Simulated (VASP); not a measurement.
# ZrPbO3 (Pm-3m) in VASP: notebook

Runs on ZrPbO3. Level: PBEsol. Tasks: single point.

Everything below comes from runs of VASP 6.6.1. Logs are shortened: lines on timing, memory, paths and dates and some standing lists are left out, and cuts for length are marked.

**1. The cell of the first run**

Symmetry: Pm-3m, No. 221, cubic system. Conventional cell: a = 4.079 Å, b = 4.079 Å, c = 4.079 Å, α = 90.00°, β = 90.00°, γ = 90.00°. Within 2.7 Å of Zr (site symmetry m-3m) lie 6 O at 2.04 Å. Pb (site symmetry m-3m) has 12 O at 2.88 Å and 8 Zr at 3.53 Å within 3.8 Å. O (site symmetry 4/mmm) has 2 Zr at 2.04 Å within 2.7 Å.

**2. Single point, PBEsol (strain -0.015 along x and y, -0.015 along z)**

Contents of INCAR:

```
SYSTEM = ZrPbO3
PREC = Accurate
ENCUT = 520
EDIFF = 1E-7
ISMEAR = 0
SIGMA = 0.05
LREAL = .FALSE.
LASPH = .TRUE.
NELM = 100
ALGO = Normal
ISIF = 2
LWAVE = .FALSE.
LCHARG = .FALSE.
GGA = PS
NBANDS = 30
```

Contents of KPOINTS:

```
Automatic mesh
0
G
  8 8 8
  0 0 0
```

Contents of POSCAR:

```
ZrPbO3
1.0
    4.0791678244      0.0000000000      0.0000000000
    0.0000000000      4.0791678244      0.0000000000
    0.0000000000      0.0000000000      4.0791678244
Zr Pb O
1 1 3
Direct
    0.0000000000      0.0000000000      0.0000000000
    0.5000000000      0.5000000000      0.5000000000
    0.5000000000      0.0000000000      0.0000000000
    0.0000000000      0.0000000000      0.5000000000
    0.0000000000      0.5000000000      0.0000000000
```

Potentials or basis: VASP PAW PBE potentials, release 64 (Zr_sv, Pb_d, O).

Run with:

```bash
$ cat potpaw_PBE.64/Zr_sv/POTCAR potpaw_PBE.64/Pb_d/POTCAR potpaw_PBE.64/O/POTCAR > POTCAR
$ mpirun -np 1 vasp_std > vasp.out
```

OUTCAR:

```text
SYSTEM = ZrPbO3
   PREC = Accurate
   ENCUT = 520
   EDIFF = 1E-7
   ISMEAR = 0
   LREAL = .FALSE.
   LASPH = .TRUE.
   NELM = 100
   ISIF = 2
   GGA = PS

 ion  position               nearest neighbor table
   1  0.000  0.000  0.000-   3 2.04   4 2.04   5 2.04   4 2.04   5 2.04   3 2.04   2 3.53   2 3.53
                             2 3.53   2 3.53   2 3.53   2 3.53   2 3.53   2 3.53
   2  0.500  0.500  0.500-   3 2.88   4 2.88   5 2.88   3 2.88   5 2.88   3 2.88   4 2.88   3 2.88
                             4 2.88   5 2.88   5 2.88   4 2.88   1 3.53   1 3.53   1 3.53   1 3.53
   3  0.500  0.000  0.000-   1 2.04   1 2.04   2 2.88   2 2.88   2 2.88   2 2.88
   4  0.000  0.000  0.500-   1 2.04   1 2.04   2 2.88   2 2.88   2 2.88   2 2.88
   5  0.000  0.500  0.000-   1 2.04   1 2.04   2 2.88   2 2.88   2 2.88   2 2.88

  LATTYP: Found a simple cubic cell.
 ALAT       =     4.0791678244

  Lattice vectors:

 A1 = (   4.0791678244,   0.0000000000,   0.0000000000)
 A2 = (   0.0000000000,   4.0791678244,   0.0000000000)
 A3 = (   0.0000000000,   0.0000000000,   4.0791678244)

Analysis of symmetry for initial positions (statically):
=====================================================================
 Subroutine PRICEL returns:
 Original cell was already a primitive cell.

 Routine SETGRP: Setting up the symmetry group for a
 simple cubic supercell.

 Subroutine GETGRP returns: Found 48 space group operations
 (whereof 48 operations were pure point group operations)
 out of a pool of 48 trial point group operations.

The static configuration has the point symmetry O_h .

Analysis of symmetry for dynamics (positions and initial velocities):
=====================================================================
 Subroutine PRICEL returns:
 Original cell was already a primitive cell.

 Routine SETGRP: Setting up the symmetry group for a
 simple cubic supercell.

 Subroutine GETGRP returns: Found 48 space group operations
 (whereof 48 operations were pure point group operations)
 out of a pool of 48 trial point group operations.

The dynamic configuration has the point symmetry O_h .

 Subroutine INISYM returns: Found 48 space group operations
 (whereof 48 operations are pure point group operations),
 and found     1 'primitive' translations

----------------------------------------------------------------------------------------

                                     Primitive cell

  volume of cell :      67.8758

  direct lattice vectors                    reciprocal lattice vectors
     4.079167824  0.000000000  0.000000000     0.245148041  0.000000000  0.000000000
     0.000000000  4.079167824  0.000000000     0.000000000  0.245148041  0.000000000
     0.000000000  0.000000000  4.079167824     0.000000000  0.000000000  0.245148041

  length of vectors
     4.079167824  4.079167824  4.079167824     0.245148041  0.245148041  0.245148041

  position of ions in fractional coordinates (direct lattice)
     0.000000000  0.000000000  0.000000000
     0.500000000  0.500000000  0.500000000
     0.500000000  0.000000000  0.000000000
     0.000000000  0.000000000  0.500000000
     0.000000000  0.500000000  0.000000000

  ion indices of the primitive-cell ions
   primitive index   ion index
                 1           1
                 2           2
                 3           3
                 4           4
                 5           5

----------------------------------------------------------------------------------------

 KPOINTS: Automatic mesh

Automatic generation of k-mesh.
 Grid dimensions read from file:
 generate k-points for:    8    8    8

 Generating k-lattice:

  Cartesian coordinates                     Fractional coordinates (reciprocal lattice)
     0.030643505  0.000000000  0.000000000     0.125000000  0.000000000  0.000000000
     0.000000000  0.030643505  0.000000000     0.000000000  0.125000000  0.000000000
     0.000000000  0.000000000  0.030643505     0.000000000  0.000000000  0.125000000

  Length of vectors
     0.030643505  0.030643505  0.030643505

  Shift w.r.t. Gamma in fractional coordinates (k-lattice)
     0.000000000  0.000000000  0.000000000

 Subroutine IBZKPT returns following result:
 ===========================================

 Found     35 irreducible k-points:

 Following reciprocal coordinates:
            Coordinates               Weight
  0.000000  0.000000  0.000000      1.000000
  0.125000  0.000000  0.000000      6.000000
  0.250000  0.000000  0.000000      6.000000
  0.375000  0.000000  0.000000      6.000000
  0.500000  0.000000  0.000000      3.000000
  0.125000  0.125000  0.000000     12.000000
[... 16 lines left out ...]
  0.375000  0.375000  0.125000     24.000000
  0.500000  0.375000  0.125000     24.000000
 [... further k-points ...]
   k-points           NKPTS =     35   k-points in BZ     NKDIM =     35   number of bands    NBANDS=     30
   number of dos      NEDOS =    301   number of ions     NIONS =      5
   total plane-waves  NPLWV =  27000
   dimension x,y,z NGX =    30 NGY =   30 NGZ =   30
   dimension x,y,z NGXF=    60 NGYF=   60 NGZF=   60
   ions per type =               1   1   3
   NGX,Y,Z   is equivalent  to a cutoff of  12.23, 12.23, 12.23 a.u.
   NGXF,Y,Z  is equivalent  to a cutoff of  24.45, 24.45, 24.45 a.u.
 SYSTEM =  ZrPbO3
   PREC   = accura    normal or accurate (medium, high low for compatibility)
   ISTART =      0    job   : 0-new  1-cont  2-samecut
   ICHARG =      2    charge: 1-file 2-atom 10-const
   ISPIN  =      1    spin polarized calculation?
   LNONCOLLINEAR =      F non collinear calculations
   LSORBIT =      F    spin-orbit coupling
   LASPH  =      T    aspherical Exc in radial PAW
   ENCUT  =  520.0 eV  38.22 Ry    6.18 a.u.   7.58  7.58  7.58*2*pi/ulx,y,z
   NELM   =    100;   NELMIN=  2; NELMDL= -5     # of ELM steps
   EDIFF  = 0.1E-06   stopping-criterion for ELM
   LREAL  =      F    real-space projection
   EDIFFG = 0.1E-05   stopping-criterion for IOM
   NSW    =      0    number of steps for IOM
   IBRION =     -1    ionic relax: 0-MD 1-quasi-New 2-CG
   NFREE  =      0    steps in history (QN), initial steepest desc. (CG)
   ISIF   =      2    stress and relaxation
   ISYM   =      2    0-nonsym 1-usesym 2-fastsym
   POTIM  = 0.5000    time-step for ionic-motion
   TEBEG  =    0.0;   TEEND  =   0.0 temperature during run
   PSTRESS=    0.0 pullay stress
   NELECT =      44.0000    total number of electrons
   NUPDOWN=      -1.0000    fix difference up-down
   EMIN   =  10.00;   EMAX   =-10.00  energy-range for DOS
   EFERMI =   0.00;   METHOD = LEGACY
   ISMEAR =     0;   SIGMA  =   0.05  broadening in eV -4-tet -1-fermi 0-gaus
   EFERMI_NEDOS =   21; number of points for ismear=-14 and -15
   IALGO  =     38    algorithm
   IMIX   =      4    mixing-type and parameters
     AMIX     =   0.40;   BMIX     =  1.00
     AMIX_MAG =   1.60;   BMIX_MAG =  1.00
  volume/ion in A,a.u.               =      13.58        91.61
  Fermi-wavevector in a.u.,A,eV,Ry     =   1.416840  2.677439 27.312820  2.007436
  Thomas-Fermi vector in A             =   2.538133
   LORBIT       =      0    0 simple, 1 ext, 2 COOP (PROOUT), +10 PAW based schemes
   GGA     = PS    functional components
   LHFCALC =     F    Hartree Fock is set to
   AEXX    =    0.0000 exact exchange contribution
   IVDW    =     0    specifies the selected vdW correction
   LEPSILON=     F    determine dielectric tensor
   LRPA    =     F    only Hartree local field effects (RPA)
 non-spin polarized calculation
 Gauss-broadening in eV      SIGMA  =   0.05
  energy-cutoff  :      520.00
  volume of cell :       67.88
 maximum number of plane-waves:      1856
   NGX = 15   NGY = 15   NGZ = 15

 number of electron      43.9999977 magnetization

 Free energy of the ion-electron system (eV)
  ---------------------------------------------------
  ext. energy  EPLUGINS =         0.00000000
  ---------------------------------------------------
  free energy    TOTEN  =       -41.00656540 eV

  energy without entropy =      -41.00656540  energy(sigma->0) =      -41.00656540

 E-fermi :   6.3272     XC(G=0): -11.5180

 val. band max:        5.9513804061   @ k =   0.5000   0.0000   0.0000
 cond. band min:       8.3170338749   @ k =   0.5000   0.0000   0.0000
 fundamental gap:      2.3656534688
 Fermi energy:         6.3272380593

 k-point     1 :       0.0000    0.0000    0.0000
  band No.  band energies     occupation
      1     -40.6184      2.00000
      2     -18.9344      2.00000
      3     -18.9344      2.00000
      4     -18.9344      2.00000
      5     -11.0335      2.00000
      6     -10.5777      2.00000
[... 22 lines left out ...]
     29      13.9954      0.00000
     30      13.9954      0.00000

 k-point     2 :       0.1250    0.0000    0.0000
  band No.  band energies     occupation
      1     -40.6176      2.00000
      2     -18.9931      2.00000
      3     -18.9331      2.00000
      4     -18.9331      2.00000
      5     -10.9543      2.00000
      6     -10.5544      2.00000
[... 22 lines left out ...]
     29      14.0322      0.00000
     30      14.6041      0.00000

 k-point     3 :       0.2500    0.0000    0.0000
  band No.  band energies     occupation
      1     -40.6157      2.00000
      2     -19.1285      2.00000
      3     -18.9299      2.00000
      4     -18.9299      2.00000
      5     -10.8308      2.00000
      6     -10.4925      2.00000
[... 22 lines left out ...]
     29      14.0976      0.00000
     30      15.7398      0.00000

 k-point     4 :       0.3750    0.0000    0.0000
  band No.  band energies     occupation
      1     -40.6138      2.00000
      2     -19.2559      2.00000
      3     -18.9267      2.00000
      4     -18.9267      2.00000
      5     -10.7476      2.00000
      6     -10.4200      2.00000
[... 22 lines left out ...]
     29      14.1414      0.00000
     30      16.5838      0.00000

 k-point     5 :       0.5000    0.0000    0.0000
  band No.  band energies     occupation
      1     -40.6130      2.00000
      2     -19.3067      2.00000
      3     -18.9254      2.00000
      4     -18.9254      2.00000
      5     -10.7174      2.00000
      6     -10.3851      2.00000
[... 22 lines left out ...]
     29      14.1554      0.00000
     30      16.9640      0.00000
[... 526 lines left out ...]
     29      15.5703      0.00000
     30      17.5813      0.00000

 k-point    22 :       0.5000    0.2500    0.1250
  band No.  band energies     occupation
      1     -40.6095      2.00000
      2     -19.2972      2.00000
      3     -19.1145      2.00000
      4     -18.9778      2.00000
      5     -10.5292      2.00000
      6      -9.9779      2.00000
[... 22 lines left out ...]
     29      15.5677      0.00000
     30      17.8682      0.00000

 k-point    23 :       0.3750    0.3750    0.1250
  band No.  band energies     occupation
      1     -40.6084      2.00000
      2     -19.2430      2.00000
      3     -19.2410      2.00000
      4     -18.9757      2.00000
      5     -10.5689      2.00000
      6      -9.7763      2.00000
[... 22 lines left out ...]
     29      15.7295      0.00000
     30      18.3843      0.00000

 k-point    24 :       0.5000    0.3750    0.1250
  band No.  band energies     occupation
      1     -40.6076      2.00000
      2     -19.2921      2.00000
      3     -19.2400      2.00000
      4     -18.9742      2.00000
      5     -10.5884      2.00000
      6      -9.7678      2.00000
[... 22 lines left out ...]
     29      15.7114      0.00000
     30      18.2691      0.00000

 [... further k-points ...]

------------------------ aborting loop because EDIFF is reached ----------------------------------------

  FORCE on cell =-STRESS in cart. coord.  units (eV):
  Direction    XX          YY          ZZ          XY          YZ          ZX
  --------------------------------------------------------------------------------------
  -------------------------------------------------------------------------------------
  Total        3.7091976      3.7091976      3.7091976      0.0000000     -0.0000000      0.0000000
  in kB       87.5539677     87.5539677     87.5539677      0.0000000     -0.0000000      0.0000000
  external PRESSURE =      87.5539677 kB  Pullay stress =       0.0000000 kB

 VOLUME and BASIS-vectors are now :
 -----------------------------------------------------------------------------
  energy-cutoff  :      520.00
  volume of cell :       67.88
      direct lattice vectors                 reciprocal lattice vectors
     4.079167824  0.000000000  0.000000000     0.245148041  0.000000000  0.000000000
     0.000000000  4.079167824  0.000000000     0.000000000  0.245148041  0.000000000
     0.000000000  0.000000000  4.079167824     0.000000000  0.000000000  0.245148041

 POSITION                                       TOTAL-FORCE (eV/Angst)
 -----------------------------------------------------------------------------------
      0.00000      0.00000      0.00000         0.000000      0.000000      0.000000
      2.03958      2.03958      2.03958         0.000000      0.000000      0.000000
      2.03958      0.00000      0.00000         0.000000      0.000000      0.000000
      0.00000      0.00000      2.03958         0.000000      0.000000      0.000000
      0.00000      2.03958      0.00000         0.000000      0.000000      0.000000
 -----------------------------------------------------------------------------------
    total drift:                                0.000000     -0.000000      0.000000

  FREE ENERGIE OF THE ION-ELECTRON SYSTEM (eV)
  ---------------------------------------------------
  free  energy   TOTEN  =       -41.0065653985 eV

  energy  without entropy=      -41.0065653985  energy(sigma->0) =      -41.00656540
```

It took 33 s on 1 thread of Intel Xeon 6975P-C (Granite Rapids), shared host; peak memory 0.21 GiB.

What came out:

- Free energy: -41.0066 eV
- Pressure: 8.8 GPa
- Band gap on the k mesh: 2.37 eV, direct

Caveat: the cell differs from its parent crystal (strain -0.015 along x and y, -0.015 along z); the PAW data sets were made with another functional, which shifts forces and pressure a little; spin-orbit coupling is left out, which moves the levels of the heavy elements.

**3. Single point, PBEsol (strain +0.015 along x and y, +0.015 along z)**

Contents of INCAR:

```
SYSTEM = ZrPbO3
PREC     = Accurate       ! precision mode
ENCUT    = 520            ! plane-wave cutoff, eV
EDIFF    = 1E-7           ! SCF threshold, eV
ISMEAR   = 0              ! smearing method
SIGMA    = 0.05           ! smearing width, eV
LREAL    = .False.        ! projectors in reciprocal space
LASPH    = .True.         ! aspherical terms in the spheres
NELM     = 100            ! most SCF steps
ALGO     = Normal         ! electronic algorithm
ISIF     = 2              ! what is computed and relaxed
LWAVE    = .False.        ! write WAVECAR
LCHARG   = .False.        ! write CHGCAR
GGA      = PS             ! functional
NBANDS   = 30             ! bands
```

Contents of KPOINTS:

```
Automatic mesh
0
Gamma
  8 8 8
  0 0 0
```

POSCAR, as its differences from that of step 2:

```diff
@@ -2,5 +2,5 @@
 1.0
-    4.0791678244      0.0000000000      0.0000000000
-    0.0000000000      4.0791678244      0.0000000000
-    0.0000000000      0.0000000000      4.0791678244
+    4.2034064384      0.0000000000      0.0000000000
+    0.0000000000      4.2034064384      0.0000000000
+    0.0000000000      0.0000000000      4.2034064384
 Zr Pb O
```

Potentials or basis: VASP PAW PBE potentials, release 64 (Zr_sv, Pb_d, O).

Run with:

```bash
$ cat potpaw_PBE.64/Zr_sv/POTCAR potpaw_PBE.64/Pb_d/POTCAR potpaw_PBE.64/O/POTCAR > POTCAR
$ mpirun -np 1 vasp_std > vasp.out
```

It took 32 s on 1 thread of Intel Xeon 6975P-C (Granite Rapids), shared host; peak memory 0.22 GiB.

Results (log left out):

```yaml
Free_energy: -41.0312 eV
Pressure: -6.7 GPa
Band_gap_on_the_k_mesh: 2.20 eV, indirect (least direct gap 2.34 eV)
```

Levels at points of the mesh, in eV from the valence-band top:
| k point | band 20 | band 21 | band 22 | band 23 | band 24 | band 25 |
| --- | --- | --- | --- | --- | --- | --- |
| (0.00, 0.00, 0.00) | -0.46 | -0.46 | -0.46 | 3.55 | 3.55 | 3.55 |
| (0.50, 0.00, 0.00) | -0.49 | -0.49 | -0.14 | 2.20 | 3.60 | 4.86 |
| (0.50, 0.50, 0.00) | -1.68 | -0.87 | 0.00 | 4.13 | 4.22 | 4.22 |
| (0.50, 0.50, 0.50) | -0.02 | -0.02 | -0.02 | 5.40 | 5.40 | 5.40 |

Caveat: the cell differs from its parent crystal (strain +0.015 along x and y, +0.015 along z); the PAW data sets were made with another functional, which shifts forces and pressure a little; spin-orbit coupling is left out, which moves the levels of the heavy elements. A k mesh can miss the band edges.
